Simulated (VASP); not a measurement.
# H2O on the (1 1 1) face of CdS, part 3 of 6

Wanted: the adsorption energy and geometry of H2O on the (1 1 1) face of CdS. The molecule starts over a hollow site, flat. The start is a cell from a database of measured crystal structures.

VASP 6.6.1, plane waves and PAW; the level of theory is named at each step.

So far. Step 2 (Surface relaxation): The run ended after 8 ionic steps, 0.980 eV below its first step, once the forces on the free atoms met EDIFFG = -0.03. Step 3 (Vacuum level and density of states): The vacuum level lies 3.07 eV above the Fermi level at the upper face; the two faces differ by 3.42 eV, the step that the slab's dipole of -1.109 e·Å makes.

The database entry behind the starting cell differs from later determinations by our own check (0.1 to 0.3 % short, probably kX units), so it need not match the best structure at ambient conditions.

## (4) The free molecule

This step: PBE; plane waves and PAW (O, H) (VASP 6.6.1).

System of this step: H2O. The cell holds 3 atoms: 1 O and 2 H. Its edges and angles: a = 13.000 Å, b = 12.500 Å, c = 12.000 Å, α = 90.0°, β = 90.0°, γ = 90.0°. Vacuum lies along a, b and c.

The adsorption energy needs the molecule on its own, relaxed in a large box with the same cutoff and functional.

Input file INCAR:

```
SYSTEM = H2O
PREC = Normal
ENCUT = 400
EDIFF = 1E-05
NELM = 120
ISMEAR = 0
SIGMA = 0.01
LREAL = Auto
ALGO = Fast
GGA = PE
NBANDS = 10
LORBIT = 11
LWAVE = .FALSE.
LCHARG = .FALSE.
NCORE = 4
IBRION = 2
NSW = 40
ISIF = 2
EDIFFG = -0.03
POTIM = 0.4
MAXMIX = 40
ISYM = 0
```

Input file POSCAR:

```
H2O
1.0
   13.0000000000      0.0000000000      0.0000000000
    0.0000000000     12.5000000000      0.0000000000
    0.0000000000      0.0000000000     12.0000000000
O H
1 2
Direct
    0.4756131400      0.4629547600      0.5000000000
    0.4486576900      0.5370452400      0.5000000000
    0.5513423100      0.4715352700      0.5000000000
```

Input file KPOINTS:

```
Automatic mesh
0
Gamma
1 1 1
0 0 0
```

Potentials, in the order of the species: O and H (PBE family, release 64).

Started as:

```bash
$ mpirun -np 4 vasp_gam
```

Output:

```text
[banner, memory and clock lines left out]
running    4 mpi-ranks, on    1 nodes
 distrk:  each k-point on    4 cores,    1 groups
 distr:  one band on    4 cores,    1 groups

 POSCAR found type information on POSCAR O H
 POSCAR found :  2 types and       3 ions
|                                                                             |
|               ----> ADVICE to this user running VASP <----                  |
|                                                                             |
|     You have a (more or less) 'small supercell' and for smaller cells       |
|     it is recommended to use the reciprocal-space projection scheme!        |
|     The real-space optimization is not efficient for small cells and it     |
|     is also less accurate ...                                               |
|     Therefore, set LREAL=.FALSE. in the INCAR file.                         |
|                                                                             |

 LDA part: xc-table for (Slater+PW92), standard interpolation
 POSCAR, INCAR and KPOINTS ok, starting setup
 FFT: planning ... GRIDC
 FFT: planning ... GRID_SOFT
 FFT: planning ... GRID
 WAVECAR not read
 entering main loop
       N       E                     dE             d eps       ncg     rms          rms(c)
DAV:   1     0.762997437839E+02    0.76300E+02   -0.12498E+03    28   0.254E+02
DAV:   2     0.139389146829E+02   -0.62361E+02   -0.62258E+02    36   0.682E+01
DAV:   3    -0.143720343181E+02   -0.28311E+02   -0.28298E+02    30   0.672E+01
DAV:   4    -0.161448963031E+02   -0.17729E+01   -0.17725E+01    24   0.188E+01
DAV:   5    -0.161583017113E+02   -0.13405E-01   -0.13405E-01    28   0.204E+00    0.771E+00
RMM:   6    -0.143110213495E+02    0.18473E+01   -0.59117E+00    20   0.149E+01    0.301E+00
RMM:   7    -0.142440862638E+02    0.66935E-01   -0.75902E-01    20   0.449E+00    0.205E+00
RMM:   8    -0.141845002417E+02    0.59586E-01   -0.13198E-01    20   0.245E+00    0.206E-01
RMM:   9    -0.141888479768E+02   -0.43477E-02   -0.50837E-02    21   0.901E-01    0.191E-01
RMM:  10    -0.141962825064E+02   -0.74345E-02   -0.57976E-03    20   0.470E-01    0.955E-02
RMM:  11    -0.141996418982E+02   -0.33594E-02   -0.32578E-03    20   0.352E-01    0.124E-01
RMM:  12    -0.142081941584E+02   -0.85523E-02   -0.28154E-02    20   0.883E-01    0.289E-01
RMM:  13    -0.142072212622E+02    0.97290E-03   -0.38470E-03    20   0.387E-01    0.162E-01
RMM:  14    -0.142075404036E+02   -0.31914E-03   -0.45552E-03    20   0.418E-01    0.349E-02
RMM:  15    -0.142087087976E+02   -0.11684E-02   -0.14576E-03    20   0.223E-01    0.553E-02
RMM:  16    -0.142090464106E+02   -0.33761E-03   -0.24449E-04    19   0.914E-02    0.583E-02
RMM:  17    -0.142091975879E+02   -0.15118E-03   -0.43809E-04    20   0.132E-01    0.990E-03
RMM:  18    -0.142092410114E+02   -0.43423E-04   -0.69880E-05    21   0.527E-02    0.111E-02
RMM:  19    -0.142092878000E+02   -0.46789E-04   -0.60102E-06    16   0.161E-02    0.445E-03
RMM:  20    -0.142093082859E+02   -0.20486E-04   -0.16383E-06    16   0.740E-03    0.676E-03
RMM:  21    -0.142093201810E+02   -0.11895E-04   -0.18801E-06    16   0.842E-03    0.328E-03
RMM:  22    -0.142093219730E+02   -0.17920E-05   -0.46978E-06    16   0.133E-02
   1 F= -.14209322E+02 E0= -.14209322E+02  d E =-.142093E+02
 curvature:   0.00 expect dE= 0.000E+00 dE for cont linesearch  0.000E+00
 trial: gam= 0.00000 g(F)=  0.791E-01 g(S)=  0.000E+00 ort = 0.000E+00 (trialstep = 0.100E+01)
 search vector abs. value=  0.791E-01
 bond charge predicted
       N       E                     dE             d eps       ncg     rms          rms(c)
DAV:   1    -0.141780776978E+02    0.31242E-01   -0.88306E+00    20   0.244E+01    0.109E+00
RMM:   2    -0.141662903959E+02    0.11787E-01   -0.11830E-01    20   0.273E+00    0.819E-01
RMM:   3    -0.141585152037E+02    0.77752E-02   -0.36531E-02    20   0.140E+00    0.364E-01
RMM:   4    -0.141724451868E+02   -0.13930E-01   -0.11431E-02    20   0.811E-01    0.638E-01
RMM:   5    -0.141651062478E+02    0.73389E-02   -0.64438E-03    20   0.508E-01    0.401E-01
RMM:   6    -0.141630538651E+02    0.20524E-02   -0.22519E-02    20   0.876E-01    0.453E-02
RMM:   7    -0.141635093637E+02   -0.45550E-03   -0.35385E-03    21   0.327E-01    0.559E-02
RMM:   8    -0.141636112915E+02   -0.10193E-03   -0.50210E-04    21   0.112E-01    0.694E-02
RMM:   9    -0.141635420040E+02    0.69287E-04   -0.10449E-03    20   0.193E-01    0.178E-02
RMM:  10    -0.141635858181E+02   -0.43814E-04   -0.60586E-05    19   0.488E-02    0.782E-03
RMM:  11    -0.141636282722E+02   -0.42454E-04   -0.99187E-06    16   0.174E-02    0.390E-03
RMM:  12    -0.141636362113E+02   -0.79390E-05   -0.63642E-06    16   0.158E-02
   2 F= -.14163636E+02 E0= -.14163636E+02  d E =0.456858E-01
[...]
3 F= -.14222854E+02 E0= -.14222854E+02  d E =-.135316E-01
[...]
4 F= -.14222842E+02 E0= -.14222842E+02  d E =-.135197E-01
[...]
5 F= -.14223320E+02 E0= -.14223320E+02  d E =-.478653E-03
 trial-energy change:   -0.000479  1 .order   -0.000487   -0.000635   -0.000338
 step:   1.8517(harm=  1.8517)  dis= 0.00612  next Energy=   -14.223521 (dE=-0.679E-03)
 bond charge predicted
       N       E                     dE             d eps       ncg     rms          rms(c)
DAV:   1    -0.142234626724E+02   -0.14139E-03   -0.31142E-02    22   0.154E+00    0.418E-02
RMM:   2    -0.142234920758E+02   -0.29403E-04   -0.20994E-04    20   0.125E-01    0.288E-02
RMM:   3    -0.142234841770E+02    0.78988E-05   -0.62253E-05    20   0.551E-02
   6 F= -.14223484E+02 E0= -.14223484E+02  d E =-.642470E-03
 curvature:  -0.92 expect dE=-0.323E-04 dE for cont linesearch -0.517E-05
 trial: gam= 0.00000 g(F)=  0.352E-04 g(S)=  0.000E+00 ort =-0.640E-04 (trialstep = 0.106E+01)
 search vector abs. value=  0.352E-04
 reached required accuracy - stopping structural energy minimisation
```

Run time: 37 s. Hardware: 4 MPI ranks of AMD EPYC 7R43, shared host; peak memory 0.87 GiB.

From OUTCAR (step 4):

```text
 Found      1 irreducible k-points:

   k-points           NKPTS =      1   k-points in BZ     NKDIM =      1   number of bands    NBANDS=     10

   dimension x,y,z NGX =    64 NGY =   64 NGZ =   60
   dimension x,y,z NGXF=   128 NGYF=  128 NGZF=  120

   ENCUT  =  400.0 eV  29.40 Ry    5.42 a.u.  21.20 20.38 19.57*2*pi/ulx,y,z

   NELECT =       8.0000    total number of electrons

 E-fermi :  -7.0991

 k-point     1 :       0.0000    0.0000    0.0000
  band No.  band energies     occupation
      1     -25.2474      2.00000
      2     -13.0402      2.00000
      3      -9.2240      2.00000
      4      -7.1578      2.00000
      5      -0.9658      0.00000
      6       0.1886      0.00000
      7       0.4586      0.00000
      8       0.7260      0.00000
      9       0.7832      0.00000
    ...

  Total       -0.8016466     -0.8099815     -0.8991746     -0.0334767      0.0000016     -0.0000030
  in kB       -0.6586564     -0.6655046     -0.7387883     -0.0275055      0.0000013     -0.0000025
  external PRESSURE =      -0.6876498 kB  Pullay stress =       0.0000000 kB

  energy-cutoff  :      400.00
  volume of cell :     1950.00
      direct lattice vectors                 reciprocal lattice vectors
    13.000000000  0.000000000  0.000000000     0.076923077  0.000000000  0.000000000
     0.000000000 12.500000000  0.000000000     0.000000000  0.080000000  0.000000000
     0.000000000  0.000000000 12.000000000     0.000000000  0.000000000  0.083333333

 POSITION                                       TOTAL-FORCE (eV/Angst)
 -----------------------------------------------------------------------------------
      6.18630      5.79263      6.00000         0.022301      0.006778      0.000003
      5.84294      6.70287      6.00000        -0.006992      0.002186     -0.000001
      7.15374      5.89870      6.00000        -0.015308     -0.008964     -0.000001
 -----------------------------------------------------------------------------------
    total drift:                                0.006749      0.008009      0.000003

  FREE ENERGIE OF THE ION-ELECTRON SYSTEM (eV)
  ---------------------------------------------------
  free  energy   TOTEN  =       -14.2234841770 eV

  energy  without entropy=      -14.2234841770  energy(sigma->0) =      -14.22348418

 total charge
# of ion       s       p       d       tot
------------------------------------------
    1        1.592   3.614   0.000   5.205
    2        0.627   0.114   0.000   0.741
    3        0.627   0.114   0.000   0.741
--------------------------------------------------
tot          2.846   3.841   0.000   6.687

[... 1 part as in an earlier step ...]

[... 3 further parts left out ...]
```

CONTCAR:

```
H2O
   1.00000000000000
    13.0000000000000000    0.0000000000000000    0.0000000000000000
     0.0000000000000000   12.5000000000000000    0.0000000000000000
     0.0000000000000000    0.0000000000000000   12.0000000000000000
  O               H
     1     2
Direct
     0.4758689506083609    0.4634100535023271    0.5000000146802164
     0.4494568381877604    0.5362293314659391    0.4999999928437171
     0.5502873512038788    0.4718958850317307    0.4999999924760664
```

The steps of the relaxation:

```tsv
step	energy less that of the first step (eV)	largest force (eV/Å)
1	0.0000	0.8819
2	0.0457	2.2622
3	-0.0135	0.0878
4	-0.0135	0.0904
5	-0.0140	0.0526
6	-0.0142	0.0233
```

The atoms that moved most (Å):

```tsv
atom	dx	dy	dz	length
H2	0.010	-0.010	0.000	0.015
H3	-0.014	0.005	0.000	0.014
O1	0.003	0.006	0.000	0.007
```

The relaxed structure:

```cif
data_structure
_symmetry_space_group_name_H-M 'P 1'
_symmetry_Int_Tables_number 1
_cell_length_a 13.0000
_cell_length_b 12.5000
_cell_length_c 12.0000
_cell_angle_alpha 90.000
_cell_angle_beta 90.000
_cell_angle_gamma 90.000
_cell_volume 1950.00
loop_
_atom_site_label
_atom_site_type_symbol
_atom_site_fract_x
_atom_site_fract_y
_atom_site_fract_z
_atom_site_occupancy
O1 O 0.47587 0.46341 0.50000 1
H2 H 0.44946 0.53623 0.50000 1
H3 H 0.55029 0.47190 0.50000 1
```

Numbers from this step:

* electronic cycles: 55
* electrons: 8
* free energy (TOTEN): -14.22 eV
* gap between the highest filled and lowest empty level: 6.192 eV

The run ended after 6 ionic steps, 0.014 eV below its first step, once the forces on the free atoms met EDIFFG = -0.03.

Energy at zero smearing: -14.22348 eV.

(Part 3 of 6 ends here.)

[Lines on the potential files, build, host, timing and source positions are cut from VASP's logs without a mark.]

[Logs are printed without paths, hosts, clocks, repeated set-up lines and the standing remarks that a program may print on its own settings, such as how far it seeks lower states.]

[Hosts, paths, dates, database ids (printed as entryN), source tags and the programs' standing remarks are cut or masked in the printed files.]

[Runs that stopped without an error message from VASP are left out.]

[In band tables of VASP the shares of atoms and orbitals are scaled to a sum of 1 inside the atoms' spheres.]
